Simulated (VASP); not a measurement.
An input for VASP 6.6.1 (AlCo):

Contents of INCAR:

```
PREC = Accurate
ENCUT = 520
EDIFF = 1E-6
ISMEAR = 0
SIGMA = 0.15
LREAL = F
LASPH = T
NELM = 60
ALGO = Fast
ISIF = 2
LWAVE = F
LCHARG = F
GGA = PE
NBANDS = 20
```

Contents of KPOINTS:

```
regular mesh
0
Gamma
  12 12 6
```

File POSCAR:

```
AlCo
1.0
    2.8521361499      0.0000008405     -0.0000005200
    0.0000008405      2.8521657818     -0.0000003501
   -0.0000010400     -0.0000007001      5.7044375692
Al Co
2 2
Direct
   -0.0000030302     -0.0000040769     -0.0000002089
   -0.0000008559     -0.0000031303      0.5000011782
    0.5000029849      0.5000055054      0.2499990701
    0.5000009012      0.5000017018      0.7499999606
```

Potentials or basis: VASP PAW PBE potentials, release 64 (Al, Co).

Launch:

```sh
$ cat potpaw_PBE.64/Al/POTCAR potpaw_PBE.64/Co/POTCAR > POTCAR
$ mpirun -np 1 vasp_std > vasp.out
```

What does the program do with it?

The run stopped without a result. It printed:

OUTCAR:

```text
PREC = Accurate
   ENCUT = 520
   EDIFF = 1E-6
   ISMEAR = 0
   LREAL = F
   LASPH = T
   NELM = 60
   ISIF = 2
   GGA = PE

[... 76 lines left out ...]
|     E        R     R  R     R  O     O  R     R     ###     ###     ###     |
|     E        R     R  R     R  O     O  R     R     ###     ###     ###     |
|     EEEEE    RRRRRR   RRRRRR   O     O  RRRRRR       #       #       #      |
|     E        R   R    R   R    O     O  R   R                               |
|     E        R    R   R    R   O     O  R    R      ###     ###     ###     |
|     EEEEEEE  R     R  R     R  OOOOOOO  R     R     ###     ###     ###     |
|                                                                             |
|     VERY BAD NEWS! internal error in subroutine INVGRP: inverse of          |
|     rotation matrix was not found (increase SYMPREC) 5                      |
|                                                                             |
|       ---->  I REFUSE TO CONTINUE WITH THIS SICK JOB ... BYE!!! <----       |
|                                                                             |
 -----------------------------------------------------------------------------
```

On the terminal:

```text
POSCAR found type information on POSCAR AlCo
 POSCAR found :  2 types and       4 ions
[... 42 lines left out ...]

1
```

Run time: the PBE single point behind this (4 atoms in its input) lasted 0.4 s of wall time on one MPI rank of AMD EPYC 9R45 (Zen 5). The host was shared, so the time is rough.
